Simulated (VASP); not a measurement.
# SiC2N4 (Pn-3m) in VASP: further runs, part 2 of 2

VASP 6.6.1. The steps go on from the part before.

## 3. Single point, r2SCAN (23.02 Å³/atom)

This run uses another cell than the first one, of 23.02 Å³/atom.

Contents of POSCAR:

```
SiC2N4
1.0
    6.8556300545      0.0000000000      0.0000000000
    0.0000000000      6.8556300545      0.0000000000
    0.0000000000      0.0000000000      6.8556300545
Si C N
2 4 8
Direct
    0.5000000000      0.5000000000      0.5000000000
    0.0000000000      0.0000000000      0.0000000000
    0.7500000000      0.2500000000      0.2500000000
    0.2500000000      0.2500000000      0.7500000000
    0.7500000000      0.7500000000      0.7500000000
    0.2500000000      0.7500000000      0.2500000000
    0.1469885956      0.8530114044      0.1469885956
    0.6469885956      0.6469885956      0.6469885956
    0.8530114044      0.8530114044      0.8530114044
    0.3530114044      0.6469885956      0.3530114044
    0.3530114044      0.3530114044      0.6469885956
    0.6469885956      0.3530114044      0.3530114044
    0.1469885956      0.1469885956      0.8530114044
    0.8530114044      0.1469885956      0.1469885956
```

Contents of INCAR.step1:

```
SYSTEM = SiC2N4
ALGO = Normal
EDIFF = 1E-4
ENCUT = 520
GGA = PE
ISMEAR = 0
LASPH = .TRUE.
LCHARG = .FALSE.
LREAL = .FALSE.
LWAVE = .TRUE.
NBANDS = 45
NELM = 80
PREC = Accurate
SIGMA = 0.02
```

Contents of INCAR.step2:

```
SYSTEM = SiC2N4
ALGO = Normal
EDIFF = 1E-6
ENCUT = 520
ISIF = 2
ISMEAR = 0
ISTART = 1
LASPH = .TRUE.
LCHARG = .FALSE.
LMIXTAU = .TRUE.
LREAL = .FALSE.
LWAVE = .FALSE.
METAGGA = R2SCAN
NBANDS = 45
NELM = 80
PREC = Accurate
SIGMA = 0.02
```

Contents of KPOINTS:

```
k-points
0
G
  4 4 4
  0 0 0
```

Potentials or basis: VASP PAW PBE potentials, release 64 (Si, C, N).

Started as:

```sh
$ cat potpaw_PBE.64/Si/POTCAR potpaw_PBE.64/C/POTCAR potpaw_PBE.64/N/POTCAR > POTCAR
$ cp INCAR.step1 INCAR
$ mpirun -np 1 vasp_std > vasp.out
$ cp INCAR.step2 INCAR
$ mpirun -np 1 vasp_std > vasp.out
```

OUTCAR:

```text
SYSTEM = SiC2N4
   EDIFF = 1E-6
   ENCUT = 520
   ISIF = 2
   ISMEAR = 0
   ISTART = 1
   LASPH = .TRUE.
   LREAL = .FALSE.
   METAGGA = R2SCAN
   NELM = 80
   PREC = Accurate

 ion  position               nearest neighbor table
   1  0.500  0.500  0.500-   8 1.75  10 1.75  11 1.75  12 1.75
   2  0.000  0.000  0.000-   7 1.75   9 1.75  13 1.75  14 1.75
   3  0.750  0.250  0.250-  12 1.22  14 1.22
   4  0.250  0.250  0.750-  11 1.22  13 1.22
   5  0.750  0.750  0.750-   8 1.22   9 1.22
   6  0.250  0.750  0.250-   7 1.22  10 1.22
   7  0.147  0.853  0.147-   6 1.22   2 1.75
   8  0.647  0.647  0.647-   5 1.22   1 1.75
   9  0.853  0.853  0.853-   5 1.22   2 1.75
  10  0.353  0.647  0.353-   6 1.22   1 1.75
  11  0.353  0.353  0.647-   4 1.22   1 1.75
  12  0.647  0.353  0.353-   3 1.22   1 1.75
  13  0.147  0.147  0.853-   4 1.22   2 1.75
  14  0.853  0.147  0.147-   3 1.22   2 1.75

  LATTYP: Found a simple cubic cell.
 ALAT       =     6.8556300545

  Lattice vectors:

 A1 = (   6.8556300545,   0.0000000000,   0.0000000000)
 A2 = (   0.0000000000,   6.8556300545,   0.0000000000)
 A3 = (   0.0000000000,   0.0000000000,   6.8556300545)

Analysis of symmetry for initial positions (statically):
=====================================================================
 Subroutine PRICEL returns:
 Original cell was already a primitive cell.

 Routine SETGRP: Setting up the symmetry group for a
 simple cubic supercell.

 Subroutine GETGRP returns: Found 48 space group operations
 (whereof 24 operations were pure point group operations)
 out of a pool of 48 trial point group operations.

The static configuration has the point symmetry T_d .
 The point group associated with its full space group is O_h .

Analysis of symmetry for dynamics (positions and initial velocities):
=====================================================================
 Subroutine PRICEL returns:
 Original cell was already a primitive cell.

 Routine SETGRP: Setting up the symmetry group for a
 simple cubic supercell.

 Subroutine GETGRP returns: Found 48 space group operations
 (whereof 24 operations were pure point group operations)
 out of a pool of 48 trial point group operations.

The dynamic configuration has the point symmetry T_d .
 The point group associated with its full space group is O_h .

 Subroutine INISYM returns: Found 48 space group operations
 (whereof 24 operations are pure point group operations),
 and found     1 'primitive' translations

----------------------------------------------------------------------------------------

                                     Primitive cell

  volume of cell :     322.2123

  direct lattice vectors                    reciprocal lattice vectors
     6.855630054  0.000000000  0.000000000     0.145865514  0.000000000  0.000000000
     0.000000000  6.855630054  0.000000000     0.000000000  0.145865514  0.000000000
     0.000000000  0.000000000  6.855630054     0.000000000  0.000000000  0.145865514

  length of vectors
     6.855630054  6.855630054  6.855630054     0.145865514  0.145865514  0.145865514
[... 74 lines left out ...]
   total plane-waves  NPLWV = 157464
   dimension x,y,z NGX =    54 NGY =   54 NGZ =   54
   dimension x,y,z NGXF=   108 NGYF=  108 NGZF=  108
   ions per type =               2   4   8
   NGX,Y,Z   is equivalent  to a cutoff of  13.09, 13.09, 13.09 a.u.
   NGXF,Y,Z  is equivalent  to a cutoff of  26.19, 26.19, 26.19 a.u.
 SYSTEM =  SiC2N4
   PREC   = accura    normal or accurate (medium, high low for compatibility)
   ISTART =      1    job   : 0-new  1-cont  2-samecut
   ICHARG =      0    charge: 1-file 2-atom 10-const
   ISPIN  =      1    spin polarized calculation?
   LNONCOLLINEAR =      F non collinear calculations
   LSORBIT =      F    spin-orbit coupling
   LASPH  =      T    aspherical Exc in radial PAW
   ENCUT  =  520.0 eV  38.22 Ry    6.18 a.u.  12.75 12.75 12.75*2*pi/ulx,y,z
   NELM   =     80;   NELMIN=  2; NELMDL=  0     # of ELM steps
   EDIFF  = 0.1E-05   stopping-criterion for ELM
   LREAL  =      F    real-space projection
   EDIFFG = 0.1E-04   stopping-criterion for IOM
   NSW    =      0    number of steps for IOM
   IBRION =     -1    ionic relax: 0-MD 1-quasi-New 2-CG
   NFREE  =      0    steps in history (QN), initial steepest desc. (CG)
   ISIF   =      2    stress and relaxation
   ISYM   =      2    0-nonsym 1-usesym 2-fastsym
   POTIM  = 0.5000    time-step for ionic-motion
   TEBEG  =    0.0;   TEEND  =   0.0 temperature during run
   PSTRESS=    0.0 pullay stress
   NELECT =      64.0000    total number of electrons
   NUPDOWN=      -1.0000    fix difference up-down
   EMIN   =  10.00;   EMAX   =-10.00  energy-range for DOS
   EFERMI =   0.00;   METHOD = LEGACY
   ISMEAR =     0;   SIGMA  =   0.02  broadening in eV -4-tet -1-fermi 0-gaus
   EFERMI_NEDOS =   21; number of points for ismear=-14 and -15
   IALGO  =     38    algorithm
   IMIX   =      4    mixing-type and parameters
     AMIX     =   0.40;   BMIX     =  1.00
     AMIX_MAG =   1.60;   BMIX_MAG =  1.00
  volume/ion in A,a.u.               =      23.02       155.31
  Fermi-wavevector in a.u.,A,eV,Ry     =   0.955185  1.805038 12.413659  0.912378
  Thomas-Fermi vector in A             =   2.084000
   LORBIT       =      0    0 simple, 1 ext, 2 COOP (PROOUT), +10 PAW based schemes
   METAGGA = R2SCAN    functional components
   LHFCALC =     F    Hartree Fock is set to
   AEXX    =    0.0000 exact exchange contribution
   IVDW    =     0    specifies the selected vdW correction
   LEPSILON=     F    determine dielectric tensor
   LRPA    =     F    only Hartree local field effects (RPA)
 non-spin polarized calculation
 Gauss-broadening in eV      SIGMA  =   0.02
  energy-cutoff  :      520.00
  volume of cell :      322.21
 maximum number of plane-waves:      8722
 NGX is ok and might be reduce to    54
   NGX = 25   NGY = 25   NGZ = 25

 number of electron      64.0000012 magnetization

 Free energy of the ion-electron system (eV)
  ---------------------------------------------------
  ext. energy  EPLUGINS =         0.00000000
  ---------------------------------------------------
  free energy    TOTEN  =      -132.87819722 eV

  energy without entropy =     -132.87819722  energy(sigma->0) =     -132.87819722

 E-fermi :  -2.2439     XC(G=0):  -6.3182

 val. band max:       -2.3719238011   @ k =   0.0000   0.0000   0.0000
 cond. band min:       2.2490500129   @ k =   0.2500   0.2500   0.2500
 fundamental gap:      4.6209738139
 Fermi energy:        -2.2439155768

 k-point     1 :       0.0000    0.0000    0.0000
  band No.  band energies     occupation
      1     -21.4537      2.00000
      2     -21.1236      2.00000
      3     -21.1236      2.00000
      4     -21.1236      2.00000
      5     -19.8613      2.00000
      6     -19.2125      2.00000
[... 459 lines left out ...]
     43       5.4801      0.00000
     44       5.4801      0.00000
 [bands above 44 left out]

------------------------ aborting loop because EDIFF is reached ----------------------------------------

  FORCE on cell =-STRESS in cart. coord.  units (eV):
  Direction    XX          YY          ZZ          XY          YZ          ZX
  --------------------------------------------------------------------------------------
  -------------------------------------------------------------------------------------
  Total      -17.3222430    -17.3222430    -17.3222430      0.0000000     -0.0000000      0.0000000
  in kB      -86.1335974    -86.1335974    -86.1335974      0.0000000     -0.0000000      0.0000000
  external PRESSURE =     -86.1335974 kB  Pullay stress =       0.0000000 kB

 VOLUME and BASIS-vectors are now :
 -----------------------------------------------------------------------------
  energy-cutoff  :      520.00
  volume of cell :      322.21
      direct lattice vectors                 reciprocal lattice vectors
     6.855630054  0.000000000  0.000000000     0.145865514  0.000000000  0.000000000
     0.000000000  6.855630054  0.000000000     0.000000000  0.145865514  0.000000000
     0.000000000  0.000000000  6.855630054     0.000000000  0.000000000  0.145865514

 POSITION                                       TOTAL-FORCE (eV/Angst)
 -----------------------------------------------------------------------------------
      3.42782      3.42782      3.42782         0.000000     -0.000000     -0.000000
      0.00000      0.00000      0.00000         0.000000     -0.000000     -0.000000
      5.14172      1.71391      1.71391         0.000000     -0.000000     -0.000000
      1.71391      1.71391      5.14172         0.000000     -0.000000     -0.000000
      5.14172      5.14172      5.14172         0.000000     -0.000000     -0.000000
      1.71391      5.14172      1.71391         0.000000     -0.000000     -0.000000
      1.00770      5.84793      1.00770        -0.126148      0.126148     -0.126148
      4.43551      4.43551      4.43551        -0.126148     -0.126148     -0.126148
      5.84793      5.84793      5.84793         0.126148      0.126148      0.126148
      2.42012      4.43551      2.42012         0.126148     -0.126148      0.126148
      2.42012      2.42012      4.43551         0.126148      0.126148     -0.126148
      4.43551      2.42012      2.42012        -0.126148      0.126148      0.126148
      1.00770      1.00770      5.84793        -0.126148     -0.126148      0.126148
      5.84793      1.00770      1.00770         0.126148     -0.126148     -0.126148
 -----------------------------------------------------------------------------------
    total drift:                                0.000000     -0.000000     -0.000000

  FREE ENERGIE OF THE ION-ELECTRON SYSTEM (eV)
  ---------------------------------------------------
  free  energy   TOTEN  =      -132.8781972182 eV

  energy  without entropy=     -132.8781972182  energy(sigma->0) =     -132.87819722
```

Wall time 6.1 min (1 thread of Intel Xeon Platinum 8488C (Sapphire Rapids), shared host); peak memory 0.47 GiB.

Results:

- Free energy: -132.8782 eV
- Pressure: -8.6 GPa
- Largest force: 0.218 eV/Å
- Band gap on the k mesh: 4.62 eV (least direct gap 4.63 eV)

Forces on the atoms (eV/Å):
```
Si   0.000  0.000  0.000
Si   0.000  0.000  0.000
C    0.000  0.000  0.000
C    0.000  0.000  0.000
C    0.000  0.000  0.000
C    0.000  0.000  0.000
N   -0.126  0.126 -0.126
N   -0.126 -0.126 -0.126
N    0.126  0.126  0.126
N    0.126 -0.126  0.126
N    0.126  0.126 -0.126
N   -0.126  0.126  0.126
N   -0.126 -0.126  0.126
N    0.126 -0.126 -0.126
```

Caveat: the cell stands under tension; the PAW data sets were made with another functional, which shifts forces and pressure a little. A k mesh can miss the band edges.
